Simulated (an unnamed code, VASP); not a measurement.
# TaS2: VASP beside the unnamed code

One calculation is typed for both programs; each brings its own data sets. How far apart do they land? The cell is taken from a series of runs on this material, whose earlier steps may have relaxed, scaled, displaced or heated it; both programs get it as it stands.

Calculated with the unnamed code; plane waves, with VASP 6.6.1 beside it; PBEsol.

**1. Starting point**

The structure is trigonal, space group P-3m1 (No. 164). Conventional cell: a = 3.319 Å, b = 3.319 Å, c = 5.937 Å, α = 90.00°, β = 90.00°, γ = 120.00°. Ta has 6 S at 2.46 Å nearest. Nearest to S lie 3 Ta at 2.46 Å. Farther neighbours and most contacts between anions are not listed.

**2. The unnamed code: zone-centre phonons, PBEsol**

The unnamed code runs on its PAW soft_1 files.

Second derivatives magnify differences that forces hide, and they need a tight electronic threshold.

Contents of input.yaml:

```yaml
crystal:
  lattice:
    - [3.3188914758, 0.0, 0.0]
    - [-1.6594457379, 2.8742443305, 0.0]
    - [0.0, 0.0, 5.9372991214]
  atoms:
    - { symbol: Ta, position: [0.0, 0.0, 0.0] }
    - { symbol: S, position: [0.3333333333, 0.6666666667, 0.2593446249] }
    - { symbol: S, position: [0.6666666667, 0.3333333333, 0.7406553751] }
kpoints:
  mp_grid: { grid: [15, 15, 8] }
hamiltonian:
  xc: pbesol
  pseudopotentials: { kind: paw, paw: { folder: soft_1 }, xc_functional: pbe }
scf:
  occupations: { method: methfessel_paxton, width: 0.2 }
output:
  eigenvalues: true
phonons:
  method: dfpt
```

Command:

```sh
$ dft run input.yaml --threads 4 --pin off --max-ram 16384MiB --backend cpu --events-out ev --progress --plain --runs-dir out
```

Numbers of over 12 decimals in the logs are rounded to 6 here.

The log of the run:

```text
Engine: dft, aarch64-unknown-linux-gnu
Pseudopotentials: kind: paw
Pseudopotential: Ta, paw, valence charge 13, recommended cutoff 420 eV (normal), soft_1/Ta.paw
Pseudopotential: S, paw, valence charge 6, recommended cutoff 420 eV (normal), soft_1/S.paw
Functional definition: PBEsol
  exchange = pbesol_x
  correlation = pbesol_c
Crystal: 3 atoms, lattice volume = 56.638 Å³
Basis set: ecut = 420 eV, 1123 PW (Γ), exchange–correlation on 48×48×80 points (8 copies of the dense FFT grid, shifted against one another)
Bands: 17, of which v1, the nominal top of the filled ones, is band 13 counted from 1 (12 counted from 0)
Symmetry: 12 space group operations
k-points: 488 of 1800 (irreducible under 2 space group operations, time reversal used)
Non-local potential: Ta, projectors of the file, l = 0: 3, l = 1: 2, l = 2: 2, l = 3: 1
Non-local potential: S, projectors of the file, l = 0: 2, l = 1: 2, l = 2: 1
PAW form: soft (Blöchl's): semilocal exchange-correlation on the pseudo side does not see the compensation charge
PAW frozen core: Ta, regenerated for the run's functional, and the local potential with it (the file was generated under x = pbe(κ = 0.804, μ = 0.219515), c = pbe(β = 0.066725))
PAW frozen core: S, regenerated for the run's functional, and the local potential with it (the file was generated under x = pbe(κ = 0.804, μ = 0.219515), c = pbe(β = 0.066725))
PAW one-centre angular grid: Ta, 590 points (default); XC on 64 Gauss nodes
PAW one-centre angular grid: S, 110 points (default); XC on 64 Gauss nodes
Initial density: superposition of atomic densities (chi_scale 0.1, normalization cell, long waves kept (reshape's long-wave potential 0.09 eV rms))
Initial wavefunctions: pseudopotential atomic-orbital guess
Functional: x = pbesol(κ = 0.804, μ = 0.123457), c = pbesol(β = 0.046)
SCF iter   1: F=—  HF=-11582.104057 eV  |F-HF|=—  |Δ(HF+E_count)|=         —  Δρ=6.08e-2  dr2=8.84e0  ethr=3.10e-3  ⟨swp⟩=6.1  Hψ=49168  notcnv=0
preconditioner: auto → Kerker (q_TF=auto, 2.381 Å⁻¹)  [metal: Δε(μ)=0.007 eV  Ē_g=8.479 eV  σ=0.200 eV  W_gap=0.03  n_scr=10 (ndim 8)  ℏωp=20.3 eV  f_vac=0.000  D(μ)=1.75/eV (n_scr^D=10)]
SCF iter   2: F=—  HF=-11581.167437 eV  |F-HF|=—  |Δ(HF+E_count)|=   9.37e-1  S|Δr|=    0.00e0  Δρ=3.60e-2  dr2=3.72e0  ethr=3.10e-3  ⟨swp⟩=2.9  Hψ=14906  notcnv=0
SCF iter   3: F=—  HF=-11580.501580 eV  |F-HF|=—  |Δ(HF+E_count)|=   6.66e-1  S|Δr|=    0.00e0  Δρ=8.69e-3  dr2=8.96e-2  ethr=3.10e-3  ⟨swp⟩=3.2  Hψ=15452  notcnv=0
SCF iter   4: F=—  HF=-11580.487951 eV  |F-HF|=—  |Δ(HF+E_count)|=   1.36e-2  S|Δr|=    0.00e0  Δρ=2.33e-3  dr2=7.54e-3  ethr=3.58e-4  ⟨swp⟩=2.3  Hψ=14872  notcnv=0
SCF iter   5: F=—  HF=-11580.487988 eV  |F-HF|=—  |Δ(HF+E_count)|=   3.68e-5  S|Δr|=    0.00e0  Δρ=1.13e-3  dr2=1.25e-3  ethr=3.02e-5  ⟨swp⟩=2.4  Hψ=11758  notcnv=0
SCF iter   6: F=—  HF=-11580.488311 eV  |F-HF|=—  |Δ(HF+E_count)|=   3.24e-4  S|Δr|=    0.00e0  Δρ=2.04e-4  dr2=3.48e-5  ethr=5.00e-6  ⟨swp⟩=2.1  Hψ=12700  notcnv=0
SCF iter   7: F=—  HF=-11580.488332 eV  |F-HF|=—  |Δ(HF+E_count)|=   2.10e-5  S|Δr|=    0.00e0  Δρ=4.97e-5  dr2=2.03e-6  ethr=1.39e-7  ⟨swp⟩=2.1  Hψ=11972  notcnv=0
SCF iter   8: F=—  HF=-11580.488336 eV  |F-HF|=—  |Δ(HF+E_count)|=   4.18e-6  S|Δr|=    0.00e0  Δρ=1.68e-5  dr2=2.14e-7  ethr=8.13e-9  ⟨swp⟩=2.0  Hψ=12403  notcnv=0
SCF iter   9: F=—  HF=-11580.488337 eV  |F-HF|=—  |Δ(HF+E_count)|=   1.65e-7  S|Δr|=    0.00e0  Δρ=3.86e-6  dr2=1.39e-8  ethr=8.57e-10  ⟨swp⟩=2.0  Hψ=11840  notcnv=0
SCF iter  10: F=—  HF=-11580.488337 eV  |F-HF|=—  |Δ(HF+E_count)|=  4.00e-10  S|Δr|=    0.00e0  Δρ=6.42e-7  dr2=3.05e-10  ethr=5.56e-11  ⟨swp⟩=2.1  Hψ=11812  notcnv=0
SCF iter  11: F=—  HF=-11580.488337 eV  |F-HF|=—  |Δ(HF+E_count)|=  2.04e-10  S|Δr|=    0.00e0  Δρ=2.03e-7  dr2=2.53e-11  ethr=1.22e-12  ⟨swp⟩=2.1  Hψ=12838  notcnv=0
SCF iter  12: F=-11580.488337 eV  HF=-11580.488337 eV  |F-HF|=1.82e-12  |Δ(HF+E_count)|=  1.46e-11  S|Δr|=    0.00e0  Δρ=3.76e-8  dr2=7.96e-13  ethr=1.00e-12  ⟨swp⟩=7.0  Hψ=39721  notcnv=0
SCF 1 converged in 12 iterations: F = -11580.488337 eV  dr2 = 7.96e-13
  greatest PAW one-centre occupation: 0.999 electrons in one spin orbital (limit 2), on the Ta atom at site 0 (counted from 0), in its partial waves of l = 0
DFPT response loops at Γ: preconditioner auto → Kerker (q_TF=auto, 2.381 Å⁻¹) (partly filled bands, converged f_vac=0.006); β = 1.00, the filter's whole step (`scf.mixing.beta` (0.50) is not read by the response loops under this deck's `scf.mixing.preconditioner`; to damp them name `kerker` or `kerker_dos`, under which they read `scf.mixing.beta`, and type it under 1.00, their step now; both keys bind the ground state too); Broyden in place of MSR1
SCF converged after 12 iterations
Stability not checked: this state was not tested for a lower state beside it, because cold or Methfessel-Paxton smearing, or corrected tetrahedra, fill the levels in a way that the test cannot read (fill_not_monotonic; see scf.lower_state_search)
Free energy (F): -11580.488337 eV
Harris-Foulkes:  -11580.488337 eV  (|F-HF|=1.82e-12)
Internal energy: -11580.487766 eV  (E = F + TS)
E sigma→0 (E₀):  -11580.488194 eV
Entropy (-TS):   -0.000571 eV (-0.190 meV/atom)
Fermi energy:    10.598367 eV
--- Per-component energies (eV) ---
  E_band       = -185.155670
  E_kinetic    = 604.144510
  E_local      = -1383.964845  (includes V_loc(G=0)·N_el)
  E_nonlocal   = 61.121881
  E_hartree    = 528.625717
  E_xc         = -495.145224
  E_vxc        = -399.068472  (∫ρ·V_xc dr)
  E_paw        = -9366.047780  (= ΣΔE_a)
  E_vpaw       = -124.640267  (= ΣTr[D̂ρ^β])
  E_aug_tail   = 0.000101  (compensation charges beyond the density's cutoff)
  E_ewald      = -1529.559738
  E_core_change = 0.337612  (= ΣΔE_core)
  E_smearing   = -0.000571  (= −TS)
  E_closure    = -0.000000  (closes the sum)
  Σ components = -11580.488337   (vs F -11580.488337, Δ=0.00e0)
--- Band table (eV; the first three rows and the last of 488) ---
  k-point 0: bands = [... 9 lower, 9.2897, 10.0526, 10.0526, 10.5218, 10.7879, 10.7879, 14.4567, 14.4567]
  k-point 1: bands = [... 9 lower, 8.8251, 10.0280, 10.0280, 10.7836, 10.7836, 10.8504, 14.5178, 14.5178]
  k-point 2: bands = [... 9 lower, 8.0048, 9.9699, 9.9699, 10.7732, 10.7732, 11.2886, 14.6687, 14.6687]
  k-point 487: bands = [... 9 lower, 6.6303, 6.8259, 7.8802, 11.3105, 11.8671, 13.6452, 14.1735, 16.2774]
--- Phonons (Γ-DFPT): 4 representative perturbations + reference, on 488 of 1800 k-points (Σ response iterations 12) ---
  k mesh reduced under 2 symmetry operations, with k and −k counted as one. Each operation leaves every solved perturbation unchanged. A smaller set is not used because it would not reduce the number of displacements times k-points to solve
  ASR residual: 2.130e-5 → 0.000e0 eV/Å²; symmetrization residual: 1.144e-5 eV/Å²
  ASR residual per site (eV/Å²): 2.13e-5 1.54e-5 1.54e-5
  Γ frequencies (cm⁻¹): 0.00 0.00 0.00 227.87 227.87 266.08 266.08 369.84 375.40
  non-analytic LO–TO correction: not included (Born effective charges unavailable; polar crystals: no LO–TO splitting at Γ)
```

Run time: 45 s. Hardware: 4 threads of Arm Neoverse V1, shared host; peak memory 1.5 GiB.

The column dr2 measures how far the density is from self-consistency, as an energy; F and HF (Harris–Foulkes) agree once it is small.

(Continued in part 2 of 2.)

[Lines on the potential files, build, host, timing and source positions are cut from VASP's logs without a mark.]

[Logs are printed without paths, hosts, clocks, repeated set-up lines and the standing remarks that a program may print on its own settings, such as how far it seeks lower states.]

[Hosts, paths, dates, database ids (printed as entryN), source tags and the programs' standing remarks are cut or masked in the printed files.]

[VASP runs that did not converge can be left out without a line of their own.]
